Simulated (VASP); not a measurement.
# GdZnSi (P-6m2) in VASP: a series of runs

GdZnSi is run at these levels: PBEsol+U; tasks: single point.

Everything below comes from runs of VASP 6.6.1. Logs are shortened: lines on timing, memory, paths and dates and some standing lists are left out, and cuts for length are marked.

### Step 1. The cell of the first run

Symmetry: P-6m2, No. 187, hexagonal system. The conventional cell has a = 4.109 Å, b = 4.109 Å, c = 4.113 Å, α = 90.00°, β = 90.00°, γ = 120.00°. Within 4.2 Å of Gd (site symmetry -6m2) lie 6 Zn at 3.14 Å and 6 Si at 3.14 Å and 8 Gd at 4.11 Å. Si (site symmetry -6m2) has 3 Zn at 2.37 Å and 6 Gd at 3.14 Å within 3.2 Å. Zn (site symmetry -6m2) has 3 Si at 2.37 Å and 6 Gd at 3.14 Å within 3.2 Å.

### Step 2. Single point, PBEsol+U, collinear spin, ferromagnetic start

The input, INCAR:

```
PREC = Accurate
ENCUT = 520
EDIFF = 1E-6
ISMEAR = -5
SIGMA = 0.1
LREAL = F
LASPH = T
NELM = 150
ALGO = Normal
ISIF = 2
LWAVE = F
LCHARG = F
ISPIN = 2
MAGMOM = 7 0 0
LORBIT = 11
LMAXMIX = 6
LDAU = T
LDAUTYPE = 2
LDAUL = 3 -1 -1
LDAUU = 6 0 0
LDAUJ = 0 0 0
LDAUPRINT = 1
GGA = PS
NBANDS = 28
```

The input, KPOINTS:

```
Automatic mesh
0
Gamma
  8 8 8
```

The input, POSCAR:

```
GdZnSi
1.0
    4.1086139334      0.0000000000      0.0000000000
   -2.0543069667      3.5581640406      0.0000000000
    0.0000000000      0.0000000000      4.1127776717
Gd Si Zn
1 1 1
Direct
    0.6666666667      0.3333333333      0.0000000000
    0.0000000000      0.0000000000      0.5000000000
    0.3333333333      0.6666666667      0.5000000000
```

Potentials or basis: VASP PAW PBE potentials, release 64 (Gd, Si, Zn).

Run with:

```console
cat potpaw_PBE.64/Gd/POTCAR potpaw_PBE.64/Si/POTCAR potpaw_PBE.64/Zn/POTCAR > POTCAR
mpirun -np 1 vasp_std > vasp.out
```

OUTCAR:

```text
PREC = Accurate
   ENCUT = 520
   EDIFF = 1E-6
   ISMEAR = -5
   LREAL = F
   LASPH = T
   NELM = 150
   ISIF = 2
   ISPIN = 2
   LORBIT = 11
   GGA = PS

 ion  position               nearest neighbor table
   1  0.667  0.333  0.000-   3 3.14   3 3.14   2 3.14   2 3.14   3 3.14   3 3.14   2 3.14   2 3.14
                             2 3.14   2 3.14   3 3.14   3 3.14
   2  0.000  0.000  0.500-   3 2.37   3 2.37   3 2.37   1 3.14   1 3.14   1 3.14   1 3.14   1 3.14
                             1 3.14
   3  0.333  0.667  0.500-   2 2.37   2 2.37   2 2.37   1 3.14   1 3.14   1 3.14   1 3.14   1 3.14
                             1 3.14

  LATTYP: Found a hexagonal cell.
 ALAT       =     4.1086139334
 C/A-ratio  =     1.0010134168

  Lattice vectors:

 A1 = (   4.1086139334,   0.0000000000,   0.0000000000)
 A2 = (  -2.0543069667,   3.5581640406,   0.0000000000)
 A3 = (   0.0000000000,   0.0000000000,   4.1127776717)

Analysis of symmetry for initial positions (statically):
=====================================================================
 Subroutine PRICEL returns:
 Original cell was already a primitive cell.

 Routine SETGRP: Setting up the symmetry group for a
 hexagonal supercell.

 Subroutine GETGRP returns: Found 12 space group operations
 (whereof 12 operations were pure point group operations)
 out of a pool of 24 trial point group operations.

The static configuration has the point symmetry D_3h.

Analysis of symmetry for dynamics (positions and initial velocities):
=====================================================================
 Subroutine PRICEL returns:
 Original cell was already a primitive cell.

 Routine SETGRP: Setting up the symmetry group for a
 hexagonal supercell.

 Subroutine GETGRP returns: Found 12 space group operations
 (whereof 12 operations were pure point group operations)
 out of a pool of 24 trial point group operations.

The dynamic configuration has the point symmetry D_3h.

Analysis of structural, dynamic, and magnetic symmetry:
=====================================================================
 Subroutine PRICEL returns:
 Original cell was already a primitive cell.

 Routine SETGRP: Setting up the symmetry group for a
 hexagonal supercell.

 Subroutine GETGRP returns: Found 12 space group operations
 (whereof 12 operations were pure point group operations)
 out of a pool of 24 trial point group operations.

The overall configuration has the point symmetry D_3h.

 Subroutine INISYM returns: Found 12 space group operations
 (whereof 12 operations are pure point group operations),
 and found     1 'primitive' translations

----------------------------------------------------------------------------------------

                                     Primitive cell

  volume of cell :      60.1252

  direct lattice vectors                    reciprocal lattice vectors
[... 129 lines left out ...]
  volume of cell :       60.13
 maximum number of plane-waves:      1677
 NGX is ok and might be reduce to    32
   NGX = 15   NGY = 15   NGZ = 15

atom =   1  type =  1  l = 3

 onsite density matrix

spin component  1

  0.9902 -0.0000 -0.0000 -0.0000  0.0000 -0.0000 -0.0000
 -0.0000  0.9901 -0.0000 -0.0000 -0.0000  0.0000  0.0000
 -0.0000 -0.0000  0.9903  0.0000  0.0000 -0.0000  0.0000
 -0.0000 -0.0000  0.0000  0.9901  0.0000 -0.0000  0.0000
  0.0000 -0.0000  0.0000  0.0000  0.9903 -0.0000 -0.0000
 -0.0000  0.0000 -0.0000 -0.0000 -0.0000  0.9901  0.0000
 -0.0000  0.0000  0.0000  0.0000 -0.0000  0.0000  0.9903

spin component  2

  0.0014  0.0000 -0.0000  0.0000 -0.0000  0.0000  0.0000
  0.0000  0.0035  0.0000  0.0000 -0.0000 -0.0000 -0.0000
 -0.0000  0.0000  0.0021 -0.0000  0.0000 -0.0000 -0.0000
  0.0000  0.0000 -0.0000  0.0022 -0.0000 -0.0000 -0.0000
 -0.0000 -0.0000  0.0000 -0.0000  0.0021  0.0000 -0.0000
  0.0000 -0.0000 -0.0000 -0.0000  0.0000  0.0035 -0.0000
  0.0000 -0.0000 -0.0000 -0.0000 -0.0000 -0.0000  0.0011

 occupancies and eigenvectors

  o =  0.0011  v =  0.0000  0.0000  0.0000  0.0000  0.0000  0.0000  0.0000  0.0000 -0.0000  0.0000  0.0000 -0.0000 -0.0000 -1.0000      0.0000  0.0000  0.0000  0.0000  0.0000  0.0000  0.0000  0.0000  0.0000  0.0000  0.0000  0.0000  0.0000  0.0000
  o =  0.0014  v =  0.0000  0.0000  0.0000  0.0000  0.0000  0.0000  0.0000  1.0000 -0.0000  0.0000 -0.0000  0.0000 -0.0000  0.0000      0.0000  0.0000  0.0000  0.0000  0.0000  0.0000  0.0000  0.0000  0.0000  0.0000  0.0000  0.0000  0.0000  0.0000
  o =  0.0021  v =  0.0000  0.0000  0.0000  0.0000  0.0000  0.0000  0.0000 -0.0000 -0.0000  1.0000  0.0000 -0.0000  0.0000 -0.0000      0.0000  0.0000  0.0000  0.0000  0.0000  0.0000  0.0000  0.0000  0.0000  0.0000  0.0000  0.0000  0.0000  0.0000
  o =  0.0021  v =  0.0000  0.0000  0.0000  0.0000  0.0000  0.0000  0.0000  0.0000 -0.0000 -0.0000 -0.0000 -1.0000  0.0000  0.0000      0.0000  0.0000  0.0000  0.0000  0.0000  0.0000  0.0000  0.0000  0.0000  0.0000  0.0000  0.0000  0.0000  0.0000
  o =  0.0022  v =  0.0000  0.0000  0.0000  0.0000  0.0000  0.0000  0.0000 -0.0000  0.0000  0.0000 -1.0000  0.0000 -0.0000 -0.0000      0.0000  0.0000  0.0000  0.0000  0.0000  0.0000  0.0000  0.0000  0.0000  0.0000  0.0000  0.0000  0.0000  0.0000
  o =  0.0035  v =  0.0000  0.0000  0.0000  0.0000  0.0000  0.0000  0.0000  0.0000  1.0000  0.0000  0.0000 -0.0000 -0.0003 -0.0000      0.0000  0.0000  0.0000  0.0000  0.0000  0.0000  0.0000  0.0000  0.0000  0.0000  0.0000  0.0000  0.0000  0.0000
  o =  0.0035  v =  0.0000  0.0000  0.0000  0.0000  0.0000  0.0000  0.0000  0.0000  0.0003 -0.0000 -0.0000  0.0000  1.0000 -0.0000      0.0000  0.0000  0.0000  0.0000  0.0000  0.0000  0.0000  0.0000  0.0000  0.0000  0.0000  0.0000  0.0000  0.0000
  o =  0.9901  v = -0.0000 -0.0000  0.0000 -1.0000  0.0000 -0.0001  0.0000  0.0000  0.0000  0.0000  0.0000  0.0000  0.0000  0.0000      0.0000  0.0000  0.0000  0.0000  0.0000  0.0000  0.0000  0.0000  0.0000  0.0000  0.0000  0.0000  0.0000  0.0000
  o =  0.9901  v = -0.0000 -0.0012  0.0000  0.0001  0.0000 -1.0000  0.0000  0.0000  0.0000  0.0000  0.0000  0.0000  0.0000  0.0000      0.0000  0.0000  0.0000  0.0000  0.0000  0.0000  0.0000  0.0000  0.0000  0.0000  0.0000  0.0000  0.0000  0.0000
  o =  0.9901  v =  0.0000  1.0000 -0.0000  0.0000  0.0000 -0.0012 -0.0000  0.0000  0.0000  0.0000  0.0000  0.0000  0.0000  0.0000      0.0000  0.0000  0.0000  0.0000  0.0000  0.0000  0.0000  0.0000  0.0000  0.0000  0.0000  0.0000  0.0000  0.0000
  o =  0.9902  v =  1.0000 -0.0000  0.0000  0.0000 -0.0000 -0.0000  0.0000  0.0000  0.0000  0.0000  0.0000  0.0000  0.0000  0.0000      0.0000  0.0000  0.0000  0.0000  0.0000  0.0000  0.0000  0.0000  0.0000  0.0000  0.0000  0.0000  0.0000  0.0000
  o =  0.9903  v = -0.0000  0.0000  1.0000  0.0000 -0.0000 -0.0000  0.0000  0.0000  0.0000  0.0000  0.0000  0.0000  0.0000  0.0000      0.0000  0.0000  0.0000  0.0000  0.0000  0.0000  0.0000  0.0000  0.0000  0.0000  0.0000  0.0000  0.0000  0.0000
  o =  0.9903  v = -0.0000  0.0000 -0.0000 -0.0000 -1.0000 -0.0000 -0.0000  0.0000  0.0000  0.0000  0.0000  0.0000  0.0000  0.0000      0.0000  0.0000  0.0000  0.0000  0.0000  0.0000  0.0000  0.0000  0.0000  0.0000  0.0000  0.0000  0.0000  0.0000
  o =  0.9903  v =  0.0000 -0.0000  0.0000 -0.0000  0.0000 -0.0000 -1.0000  0.0000  0.0000  0.0000  0.0000  0.0000  0.0000  0.0000      0.0000  0.0000  0.0000  0.0000  0.0000  0.0000  0.0000  0.0000  0.0000  0.0000  0.0000  0.0000  0.0000  0.0000

 number of electron      33.9999995 magnetization       7.3217817

 Free energy of the ion-electron system (eV)
  ---------------------------------------------------
  ext. energy  EPLUGINS =         0.00000000
  ---------------------------------------------------
  free energy    TOTEN  =       -21.04458467 eV

  energy without entropy =      -21.04458467  energy(sigma->0) =      -21.04458467

 E-fermi :   4.3373     XC(G=0): -10.9524

 val. band max:        4.6936468964   @ k =   0.0000   0.0000   0.5000
 cond. band min:       4.2827810591   @ k =   0.0000   0.0000   0.0000
 fundamental gap:     -0.4108658373
 Fermi energy:         4.3373029557

 spin component 1

 k-point     1 :       0.0000    0.0000    0.0000
  band No.  band energies     occupation
      1     -40.7889      1.00000
      2     -18.1554      1.00000
      3     -18.0461      1.00000
      4     -18.0461      1.00000
      5      -5.6929      1.00000
      6      -3.4640      1.00000
[... 1481 lines left out ...]
     27      11.6909      0.00000
     28      12.8641      0.00000

 [... further k-points ...]

------------------------ aborting loop because EDIFF is reached ----------------------------------------

  FORCE on cell =-STRESS in cart. coord.  units (eV):
  Direction    XX          YY          ZZ          XY          YZ          ZX
  --------------------------------------------------------------------------------------
  -------------------------------------------------------------------------------------
  Total       -0.6724659     -0.6724659     -0.9465936      0.0000000      0.0000000      0.0000000
  in kB      -17.9194356    -17.9194356    -25.2242117      0.0000000      0.0000000      0.0000000
  external PRESSURE =     -20.3543610 kB  Pullay stress =       0.0000000 kB

 VOLUME and BASIS-vectors are now :
 -----------------------------------------------------------------------------
  energy-cutoff  :      520.00
  volume of cell :       60.13
      direct lattice vectors                 reciprocal lattice vectors
     4.108613933  0.000000000  0.000000000     0.243391084  0.140521908  0.000000000
    -2.054306967  3.558164041  0.000000000     0.000000000  0.281043816  0.000000000
     0.000000000  0.000000000  4.112777672     0.000000000  0.000000000  0.243144677

 POSITION                                       TOTAL-FORCE (eV/Angst)
 -----------------------------------------------------------------------------------
      2.05431      1.18605      0.00000        -0.000000     -0.000000      0.000000
      0.00000      0.00000      2.05639         0.000000     -0.000000      0.000000
     -0.00000      2.37211      2.05639        -0.000000      0.000000      0.000000
 -----------------------------------------------------------------------------------
    total drift:                                0.000002     -0.000001     -0.000000

  FREE ENERGIE OF THE ION-ELECTRON SYSTEM (eV)
  ---------------------------------------------------
  free  energy   TOTEN  =       -21.0445846746 eV

  energy  without entropy=      -21.0445846746  energy(sigma->0) =      -21.04458467

 total charge

# of ion       s       p       d       f       tot
--------------------------------------------------
    1        2.023   5.596   0.565   6.942  15.126
    2        0.746   0.926   0.000   0.000   1.672
    3        0.643   0.650   9.690   0.000  10.983
--------------------------------------------------
tot          3.411   7.172  10.256   6.942  27.781

 magnetization (x)

# of ion       s       p       d       f       tot
--------------------------------------------------
    1       -0.005  -0.076   0.134   6.911   6.964
    2       -0.009  -0.027   0.000   0.000  -0.036
    3       -0.008   0.007   0.004   0.000   0.003
--------------------------------------------------
tot         -0.022  -0.096   0.138   6.911   6.931
```

It took 4.2 min on 1 thread of Intel Xeon Platinum 8124M at 3.00GHz (Skylake/Cascade Lake), shared host; peak memory 0.32 GiB.

What came out:

* Free energy: -21.0446 eV
* Pressure: -2.0 GPa
* Net moment: 7.32 μB per cell
* Site moments: Gd +6.96; Si -0.04; Zn +0.00 μB
* Valence electrons inside the program's atomic spheres: Gd 15.13; Si 1.67; Zn 10.98

Stress tensor (GPa, compression positive):
```
-1.79  0.00  0.00
 0.00 -1.79  0.00
 0.00  0.00 -2.52
```

Levels at points of the mesh, in eV from the Fermi level:
Spin up:
| k point | band 17 | band 18 | band 19 | band 20 | band 21 | band 22 | band 23 | band 24 | band 25 | band 26 |
| --- | --- | --- | --- | --- | --- | --- | --- | --- | --- | --- |
| (0.00, 0.00, 0.00) | -7.26 | -1.01 | -1.01 | -0.64 | -0.37 | 1.78 | 2.89 | 2.89 | 3.75 | 3.75 |
| (0.50, 0.00, 0.00) | -6.80 | -5.91 | -1.29 | -1.12 | -1.03 | 2.38 | 3.27 | 3.61 | 3.91 | 3.95 |
| (0.00, 0.00, 0.50) | -6.89 | -4.70 | 0.35 | 0.35 | 0.94 | 0.94 | 1.37 | 1.37 | 3.16 | 3.19 |
| (0.50, 0.00, 0.50) | -6.66 | -4.79 | -2.42 | -2.20 | -1.11 | 2.38 | 3.81 | 3.93 | 4.52 | 5.32 |
Spin down:
```
           k point  band 11  band 12  band 13  band 14  band 15  band 16
(0.00, 0.00, 0.00)    -0.77    -0.77    -0.34    -0.05     1.56     2.92
(0.50, 0.00, 0.00)    -5.74    -1.29    -0.83    -0.55     2.60     3.14
(0.00, 0.00, 0.50)    -4.38     0.36     0.36     1.21     1.21     2.10
(0.50, 0.00, 0.50)    -4.70    -2.24    -1.90    -0.67     2.23     3.39
```

Eigenvalues of the final occupation matrices:
```tsv
site	spin	trace	eigenvalues
site 1 f	1	6.93	0.99 0.99 0.99 0.99 0.99 0.99 0.99
site 1 f	2	0.02	0.00 0.00 0.00 0.00 0.00 0.00 0.00
```

Caveat: the PAW data sets were made with another functional, which shifts forces and pressure a little; spin-orbit coupling is left out, which moves the levels of the heavy elements; tetrahedron occupations give inexact forces and stress in metals. The state reached can hang on the start; a lower one may exist.

### Step 3. Single point, PBEsol+U, collinear spin, ferromagnetic start

The input, INCAR:

```
PREC = Accurate ; ENCUT = 520
EDIFF = 1E-7 ; ISMEAR = -1
SIGMA = 0.01 ; LREAL = F
LASPH = T ; NELM = 150
ALGO = Normal ; ISIF = 2
LWAVE = F ; LCHARG = F
ISPIN = 2 ; MAGMOM = 7 0 0
LORBIT = 11 ; LMAXMIX = 6
LDAU = T ; LDAUTYPE = 2
LDAUL = 3 -1 -1 ; LDAUU = 5 0 0
LDAUJ = 0 0 0 ; LDAUPRINT = 1
GGA = PS ; NBANDS = 28
```

The input, KPOINTS:

```
regular mesh
0
Gamma
  8 8 8
```

POSCAR is that of step 2.

Potentials or basis: VASP PAW PBE potentials, release 64 (Gd, Si, Zn).

Run with:

```console
cat potpaw_PBE.64/Gd/POTCAR potpaw_PBE.64/Si/POTCAR potpaw_PBE.64/Zn/POTCAR > POTCAR
mpirun -np 1 vasp_std > vasp.out
```

It took 3.7 min on 1 thread of Intel Xeon Platinum 8124M at 3.00GHz (Skylake/Cascade Lake), shared host; peak memory 0.32 GiB.

The run converged. Its results:

```yaml
Free_energy: -21.0865 eV
Pressure: -2.2 GPa
Net_moment: 7.19 μB per cell
Site_moments: Gd +6.93; Si -0.04; Zn -0.01 μB
Valence_electrons_inside_the_program's_atomic_spheres: Gd 15.12; Si 1.67; Zn 10.98
```

Stress tensor (GPa, compression positive):
```
-2.06  0.00  0.00
 0.00 -2.06  0.00
 0.00  0.00 -2.53
```

Levels at points of the mesh, in eV from the Fermi level:
Spin up:
```csv
k point,band 19,band 20,band 21,band 22,band 23,band 24
"(0.00, 0.00, 0.00)",-0.98,-0.58,-0.33,1.84,2.93,2.93
"(0.50, 0.00, 0.00)",-1.26,-1.08,-0.98,2.42,3.32,3.67
"(0.00, 0.00, 0.50)",0.38,0.38,0.98,0.98,1.43,1.43
"(0.50, 0.00, 0.50)",-2.39,-2.15,-1.03,2.42,3.85,3.98
```
Spin down:
```csv
k point,band 11,band 12,band 13,band 14,band 15,band 16
"(0.00, 0.00, 0.00)",-0.77,-0.77,-0.35,-0.07,1.47,2.60
"(0.50, 0.00, 0.00)",-5.74,-1.29,-0.83,-0.56,2.35,2.74
"(0.00, 0.00, 0.50)",-4.39,0.33,0.33,1.20,1.20,2.10
"(0.50, 0.00, 0.50)",-4.70,-2.24,-1.90,-0.68,2.09,2.93
```

Eigenvalues of the final occupation matrices:
| site | spin | trace | eigenvalues |
| --- | --- | --- | --- |
| site 1 f | 1 | 6.93 | 0.99 0.99 0.99 0.99 0.99 0.99 0.99 |
| site 1 f | 2 | 0.02 | 0.00 0.00 0.00 0.00 0.00 0.00 0.00 |

Caveat: the PAW data sets were made with another functional, which shifts forces and pressure a little; spin-orbit coupling is left out, which moves the levels of the heavy elements. The state reached can hang on the start; a lower one may exist.
